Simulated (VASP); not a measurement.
# VASP 6.6.1 run: CuCl

INCAR

```
LASPH = .TRUE.
NELM = 87
ENCUT = 520
NBANDS = 16
GGA = PE
ISMEAR = 1
LCHARG = .FALSE.
IBRION = -1
NSW = 0
LWAVE = .FALSE.
PREC = Accurate
ISIF = 2
LREAL = .FALSE.
EDIFF = 1E-7
SIGMA = 0.1
```

KPOINTS

```
KPOINTS created by Atomic Simulation Environment
0
Gamma
8 8 8
0 0 0
```

POSCAR

```
Cu Cl
 1.0000000000000000
     1.8942213142862894    1.0936291857079157    3.2432729896999999
    -1.8942213142862894    1.0936291857079157    3.2432729896999999
     0.0000000000000000   -2.1872583714158318    3.2432729896999999
 Cu  Cl
   1   1
Cartesian
 -0.0000000000000000 -0.0000000000000009  9.6986160704365734
  0.0000000000000000 -0.0000000000000002  2.2982507184637235
```

The recommended PBE PAW datasets give the neutral cell 18 valence electrons.

Command

```
mpirun -np 1 vasp_std
```

OSZICAR

```
N       E                     dE             d eps       ncg     rms          rms(c)
DAV:   1     0.112183707274E+03    0.11218E+03   -0.85531E+03  2120   0.138E+03
DAV:   2     0.262061630888E+01   -0.10956E+03   -0.99135E+02  2256   0.254E+02
DAV:   3    -0.631782553042E+01   -0.89384E+01   -0.88090E+01  2760   0.767E+01
DAV:   4    -0.653502935193E+01   -0.21720E+00   -0.21702E+00  2504   0.118E+01
DAV:   5    -0.654370065124E+01   -0.86713E-02   -0.86699E-02  2968   0.254E+00    0.518E+00
DAV:   6    -0.641346534806E+01    0.13024E+00   -0.13773E+00  2520   0.310E+01    0.305E+00
DAV:   7    -0.633825262315E+01    0.75213E-01   -0.44542E-01  2256   0.172E+01    0.182E+00
DAV:   8    -0.633653401630E+01    0.17186E-02   -0.12901E-02  3384   0.118E+00    0.673E-01
DAV:   9    -0.633646504001E+01    0.68976E-04   -0.29169E-03  2816   0.135E+00    0.633E-02
DAV:  10    -0.633651336653E+01   -0.48327E-04   -0.42091E-04  3336   0.390E-01    0.322E-02
DAV:  11    -0.633656722292E+01   -0.53856E-04   -0.93995E-05  2736   0.113E-01    0.137E-02
DAV:  12    -0.633656561088E+01    0.16120E-05   -0.44612E-06  3184   0.298E-02    0.794E-03
DAV:  13    -0.633656580657E+01   -0.19569E-06   -0.16871E-06  3264   0.191E-02    0.297E-03
DAV:  14    -0.633656584901E+01   -0.42442E-07   -0.10368E-07  2224   0.642E-03
   1 F= -.63365658E+01 E0= -.63367575E+01  d E =0.574933E-03
```

Standard output (part)

```
POSCAR found type information on POSCAR CuCl
 POSCAR found :  2 types and       2 ions
 LDA part: xc-table for (Slater+PW92), standard interpolation
 POSCAR, INCAR and KPOINTS ok, starting setup
 WAVECAR not read
 entering main loop
```

From OUTCAR

```
k-points           NKPTS =     65   k-points in BZ     NKDIM =     65   number of bands    NBANDS=     16

   NELECT =      18.0000    total number of electrons

   dimension x,y,z NGX =    30 NGY =   30 NGZ =   30
   dimension x,y,z NGXF=    60 NGYF=   60 NGZF=   60

  energy-cutoff  :      520.00
  volume of cell :       40.31
      direct lattice vectors                 reciprocal lattice vectors
     1.894221314  1.093629186  3.243272990     0.263960708  0.152397786  0.102776835
    -1.894221314  1.093629186  3.243272990    -0.263960708  0.152397786  0.102776835
     0.000000000 -2.187258371  3.243272990     0.000000000 -0.304795572  0.102776835

 k-points in reciprocal lattice and weights: KPOINTS created by Atomic Simulation Env
   0.00000000  0.00000000  0.00000000       0.002
   0.12500000 -0.00000000  0.00000000       0.012
   0.25000000 -0.00000000  0.00000000       0.012
   0.37500000 -0.00000000  0.00000000       0.012
   0.50000000 -0.00000000  0.00000000       0.006
   0.12500000  0.12500000  0.00000000       0.012
   0.25000000  0.12500000  0.00000000       0.023
   0.37500000  0.12500000  0.00000000       0.023
   ...

 E-fermi :   3.7204

 k-point     1 :       0.0000    0.0000    0.0000
  band No.  band energies     occupation
      1     -13.2163      2.00000
      2      -1.3230      2.00000
      3      -1.0140      2.00000
      4      -1.0140      2.00000
      5       2.2935      2.00000
      6       2.2935      2.00000
      7       3.6731      1.70927
      8       3.6731      1.70927
      9       3.7172      1.05473
     10       4.2256     -0.00000
     11      10.1080      0.00000
     12      10.7186      0.00000
     13      10.7186      0.00000
     14      15.4089      0.00000
     15      15.4089      0.00000
     16      16.2754      0.00000

 k-point     2 :       0.1250   -0.0000    0.0000
  band No.  band energies     occupation
      1     -13.1554      2.00000
      2      -1.4116      2.00000
      3      -1.2250      2.00000
      4      -1.0240      2.00000
      5       2.2812      2.00000
      6       2.2907      2.00000
      7       3.3451      2.00000
      8       3.6265      2.03504
      9       3.6394      1.98514
     10       4.8615     -0.00000
     11      10.1689      0.00000
     12      10.4759      0.00000
     13      10.8687      0.00000
     14      14.7722      0.00000
     15      14.9237      0.00000
     16      16.7297      0.00000

 k-point     3 :       0.2500   -0.0000    0.0000
  band No.  band energies     occupation
      1     -13.0031      2.00000
      2      -1.9994      2.00000
      3      -1.2558      2.00000
      4      -1.0512      2.00000
      5       2.2706      2.00000
      6       2.3078      2.00000
      7       2.9189      2.00000
      8       3.4470      2.00076
      9       3.5024      2.00858
     10       5.8418      0.00000
     11       9.7933      0.00000
     12      10.8387      0.00000
     13      11.0130      0.00000
     14      14.3870      0.00000
     15      14.8503      0.00000
     16      15.8716      0.00000

 ...

  Total       -0.0060633     -0.0060633     -0.3660107      0.0000000      0.0000000      0.0000000
  in kB       -0.2409823     -0.2409823    -14.5468458      0.0000000      0.0000000      0.0000000
  external PRESSURE =      -5.0096034 kB  Pullay stress =       0.0000000 kB

 POSITION                                       TOTAL-FORCE (eV/Angst)
 -----------------------------------------------------------------------------------
      0.00000     -0.00000      9.69862         0.000000     -0.000000      0.000280
      0.00000     -0.00000      2.29825         0.000000      0.000000     -0.000280
 -----------------------------------------------------------------------------------
    total drift:                                0.000000     -0.000000      0.000140

  FREE ENERGIE OF THE ION-ELECTRON SYSTEM (eV)
  ---------------------------------------------------
  free  energy   TOTEN  =        -6.3365658490 eV

  energy  without entropy=       -6.3371407818  energy(sigma->0) =       -6.33675749
```

It converged. Results: gap between bands v and c on the k mesh 0.51 eV; least direct gap on the k mesh 0.51 eV; pressure -0.5 GPa. Band v is the last that the valence electrons fill when counted band by band, and c is the next.

On sound settings PBE gives a gap of 0.51 eV on its mesh and a pressure of -0.5 GPa for the intended cell.

The run took about 55 s on one core of a shared host (Intel Xeon Platinum 8488C) and held 0.19 GiB at most.
